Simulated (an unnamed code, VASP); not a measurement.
# Cross-check of HfO2 between VASP and the unnamed code, part 3 of 3

Wanted: the spread between two codes on one cell, functional and k mesh. The cell is taken from a series of runs on this material, whose earlier steps may have relaxed, scaled, displaced or heated it; both programs get it as it stands.

VASP 6.6.1 and the unnamed code.

So far: Set-up; VASP: zone-centre phonons, PBEsol, pair 1; the unnamed code: zone-centre phonons, PBEsol, pair 1; Differences.

### 5. VASP: zone-centre phonons, PBEsol, pair 2

Level of this step: PBEsol; plane waves and PAW (O, Hf_pv) (VASP).

Second derivatives magnify differences that forces hide, and they need a tight electronic threshold. The cell compared in this pair holds 31.61 Å³, against 31.38 Å³ for the pair before.

Contents of INCAR:

```
SYSTEM = HfO2
PREC = Accurate
ENCUT = 600
EDIFF = 1E-08
NELM = 120
ISMEAR = 0
SIGMA = 0.01
LREAL = .FALSE.
ALGO = Normal
GGA = PS
NBANDS = 17
LASPH = .TRUE.
LORBIT = 11
LWAVE = .FALSE.
LCHARG = .FALSE.
ISIF = 2
IBRION = 8
LEPSILON = .TRUE.
GGA_COMPAT = .FALSE.
EFERMI = MIDGAP
KPAR = 2
```

Contents of POSCAR:

```
HfO2
1.0
    0.0764459286      2.5482552927      2.5482552927
    2.5482552927      0.0764459286      2.5482552927
    2.5482552927      2.5482552927      0.0764459286
O Hf
2 1
Direct
    0.2478255752      0.2478255752      0.2478255752
    0.7521744248      0.7521744248      0.7521744248
    0.0000000000      0.0000000000      0.0000000000
```

Contents of KPOINTS:

```
Automatic mesh
0
Gamma
8 8 8
0 0 0
```

The projector-augmented-wave data sets are O and Hf_pv (PBE family, release 64).

Launch:

```bash
> mpirun -np 2 vasp_std
```

Numbers of over 12 decimals in the logs are rounded to 6 here.

Log:

```text
[banner, memory and clock lines left out]
running    2 mpi-ranks, on    1 nodes
[...]
[... a notice as in an earlier step ...]

 LDA part: xc-table for (Slater+PW92), standard interpolation
 POSCAR, INCAR and KPOINTS ok, starting setup
[...]
entering main loop
       N       E                     dE             d eps       ncg     rms          rms(c)
DAV:   1     0.100316096003E+03    0.10032E+03   -0.14048E+04  2210   0.144E+03
DAV:   2    -0.327823498740E+02   -0.13310E+03   -0.12892E+03  2910   0.316E+02
DAV:   3    -0.367971574296E+02   -0.40148E+01   -0.40036E+01  2527   0.497E+01
DAV:   4    -0.368209877722E+02   -0.23830E-01   -0.23823E-01  3015   0.414E+00
[...]
DAV:  13    -0.316221501864E+02   -0.41384E-06   -0.68827E-07  2728   0.715E-03    0.758E-03
DAV:  14    -0.316221502546E+02   -0.68253E-07   -0.43728E-08  2580   0.167E-03    0.464E-04
DAV:  15    -0.316221502515E+02    0.31437E-08   -0.52177E-09  1653   0.549E-04
   1 F= -.31622150E+02 E0= -.31622150E+02  d E =0.000000E+00
[...]
RMM:  13    -0.366266675703E+00    0.43372E-08   -0.37781E-08  9987   0.305E-05    0.219E-05
 first order change of Fermi-energy  -0.20031E-01
 force on displaced ion       1 direction 1 : -11.814   0.303   0.303
 Born effective charge ion    1 direction 1 :  -2.763   0.031   0.031
 Linear response progress:
  Degree of freedom:   2/  2
       N       E                     dE             d eps       ncg     rms          rms(c)
RMM:   1    -0.232870145148E+00   -0.23287E+00    0.22183E+00  6149   0.974E+00
RMM:   2    -0.225596134175E+00    0.72740E-02   -0.28554E-02  7684   0.116E+00    0.835E-01
RMM:   3    -0.224734891930E+00    0.86124E-03   -0.10020E-03  9480   0.158E-01    0.442E-01
RMM:   4    -0.224046097304E+00    0.68879E-03   -0.11801E-04 10232   0.671E-02    0.196E-01
[...]
RMM:  14    -0.223673867048E+00   -0.18921E-08   -0.22205E-07 10017   0.269E-05    0.999E-06
RMM:  15    -0.223673868692E+00   -0.16438E-08   -0.11060E-07  8280   0.232E-05    0.512E-06
RMM:  16    -0.223673870195E+00   -0.15032E-08   -0.53671E-08  7613   0.216E-05    0.119E-06
 first order change of Fermi-energy   0.13408E-04
 force on displaced ion       3 direction 1 :  -6.182   0.770   0.770
 Born effective charge ion    3 direction 1 :   5.527  -0.062  -0.062
 Born effective charges drift removed
 Linear response finished
```

Parts of OUTCAR (step 5):

```text
  Total        0.0389003      0.0389003      0.0389003     -0.4211854     -0.4211854     -0.4211854
  in kB        1.9719429      1.9719429      1.9719429    -21.3508476    -21.3508476    -21.3508476
  external PRESSURE =       1.9719429 kB  Pullay stress =       0.0000000 kB

 POSITION                                       TOTAL-FORCE (eV/Angst)
 -----------------------------------------------------------------------------------
      1.28199      1.28199      1.28199         0.016406      0.016406      0.016406
      3.89097      3.89097      3.89097        -0.016406     -0.016406     -0.016406
      0.00000      0.00000      0.00000        -0.000000     -0.000000     -0.000000
 -----------------------------------------------------------------------------------
    total drift:                                0.000000      0.000000      0.000000

 MACROSCOPIC STATIC DIELECTRIC TENSOR (including local field effects in DFT)
 ------------------------------------------------------
           5.320696    -0.028998    -0.028998
          -0.028998     5.320696    -0.028998
          -0.028998    -0.028998     5.320696
 ------------------------------------------------------

 MACROSCOPIC STATIC DIELECTRIC TENSOR IONIC CONTRIBUTION
 ------------------------------------------------------
          29.146391     3.417586     3.417586
           3.417586    29.146391     3.417586
           3.417586     3.417586    29.146391
 ------------------------------------------------------

[... 1 part as in an earlier step ...]

[... 1 further part left out ...]
```

### 6. The unnamed code: zone-centre phonons, PBEsol, pair 2

The same cell, functional and mesh now go to the unnamed code, which takes its cutoff from its data sets.

The cell is taken from a series of runs on this material, whose earlier steps may have relaxed, scaled, displaced or heated it; both programs get it as it stands.

Contents of input.yaml:

```yaml
crystal:
  lattice:
    - [0.0764459286, 2.5482552927, 2.5482552927]
    - [2.5482552927, 0.0764459286, 2.5482552927]
    - [2.5482552927, 2.5482552927, 0.0764459286]
  atoms:
    - { symbol: O, position: [0.2478255752, 0.2478255752, 0.2478255752] }
    - { symbol: O, position: [0.7521744248, 0.7521744248, 0.7521744248] }
    - { symbol: Hf, position: [0.0, 0.0, 0.0] }
kpoints:
  mp_grid: { grid: [8, 8, 8] }
hamiltonian:
  xc: pbesol
  pseudopotentials: { kind: paw, paw: { folder: soft_1 }, xc_functional: pbe }
scf:
  occupations: { method: fixed }
output:
  eigenvalues: true
phonons:
  method: dfpt
  dielectric: true
  rigid_motions: translations
```

Launch:

```bash
> dft run input.yaml --threads 4 --pin off --max-ram 10240MiB --backend cpu --events-out ev --progress --plain --runs-dir out
```

Log:

```text
[...]
Crystal: 3 atoms, lattice volume = 31.606 Å³
Basis set: ecut = 420 eV, 621 PW (Γ), exchange–correlation on 50×50×50 points (8 copies of the dense FFT grid, shifted against one another)
Bands: 23, of which v1, the nominal top of the filled ones, is band 19 counted from 1 (18 counted from 0)
Symmetry: 12 space group operations
k-points: 150 of 512 (irreducible under 2 space group operations, time reversal used)
[...]
optical modes at Γ + LO–TO along q̂ = [1.0000, 0.0000, 0.0000]:
      ω (cm⁻¹)  modes    IR ((D/Å)²/amu)
[...]
optical modes at Γ + LO–TO along q̂ = [0.0000, 1.0000, 0.0000]:
      ω (cm⁻¹)  modes    IR ((D/Å)²/amu)
[...]
optical modes at Γ + LO–TO along q̂ = [0.0000, 0.0000, 1.0000]:
      ω (cm⁻¹)  modes    IR ((D/Å)²/amu)
[...]
267.31      1            26.9539
        587.64      1             0.0000
        597.10      2             0.0000
        628.59      1            26.4495
[key lines of the parts left out:]
SCF converged after 10 iterations
Free energy (F): -16725.824748 eV
Fermi energy:    15.259133 eV
```

Wall time 12 s (4 threads of Intel Xeon Platinum 8559C (Emerald Rapids), shared host); peak memory 0.79 GiB.

### 7. Side by side

What differs besides the data sets and the points named for the pairs above, as far as they apply: the data sets hold 38 valence electrons in the unnamed code (on its PAW soft_1 files) and 22 in VASP. Total energies have different zeros and are not compared.

The two programs side by side:

```
                                     quantity  unnamed  VASP  difference
                                        ε∞ xx    5.38   5.32     +1.14 %
                                        ε∞ yy    5.38   5.32     +1.14 %
                                        ε∞ zz    5.38   5.32     +1.14 %
 Born charge of O1 (mean of the diagonal) (e)   -2.78  -2.76       -0.02
Born charge of Hf3 (mean of the diagonal) (e)    5.57   5.53       +0.04
                        optical mode 1 (cm⁻¹)   219.7  215.9     +1.76 %
                   optical mode 2 to 3 (cm⁻¹)   267.3  263.8     +1.33 %
                        optical mode 4 (cm⁻¹)   587.6  584.3     +0.57 %
                   optical mode 5 to 6 (cm⁻¹)   597.1  594.0     +0.52 %
```

Modes are paired by rising frequency, not by their patterns, so a pair may set unlike modes beside each other; they are those without the splitting of longitudinal modes.

### 8. Summary of results

| Quantity | Value |
| --- | --- |
| r.m.s. difference of the optical zone-centre modes, each program's sorted by frequency (zone-centre phonons, PBEsol, pair 1) | 3.0 cm⁻¹ |
| difference in optical mode 1 (zone-centre phonons, PBEsol, pair 1) | +1.7 % |
| r.m.s. difference of the optical zone-centre modes, each program's sorted by frequency (zone-centre phonons, PBEsol, pair 2) | 3.4 cm⁻¹ |
| difference in optical mode 1 (zone-centre phonons, PBEsol, pair 2) | +1.8 % |

In words: The r.m.s. difference of the optical zone-centre modes, each program's sorted by frequency is 3.0 cm⁻¹ (zone-centre phonons, PBEsol, pair 1). The data sets hold unlike numbers of valence electrons (38 in the unnamed code and 22 in VASP), so part of the differences may come from the potentials. Among the rows given in per cent, the largest difference of the zone-centre phonons, PBEsol, pair 1 pair is in optical mode 1, +1.7 %. Among the rows given in per cent, the largest difference of the zone-centre phonons, PBEsol, pair 2 pair is in optical mode 1, +1.8 %. Such differences can come from data sets, numerical settings and the points named under the comparisons, not from the functional's error against experiment.

[Lines on the potential files, build, host, timing and source positions are cut from VASP's logs without a mark.]

[Logs are printed without paths, hosts, clocks, repeated set-up lines and the standing remarks that a program may print on its own settings, such as how far it seeks lower states.]

[Hosts, paths, dates, database ids (printed as entryN), source tags and the programs' standing remarks are cut or masked in the printed files.]

[VASP runs that did not converge can be left out without a line of their own.]
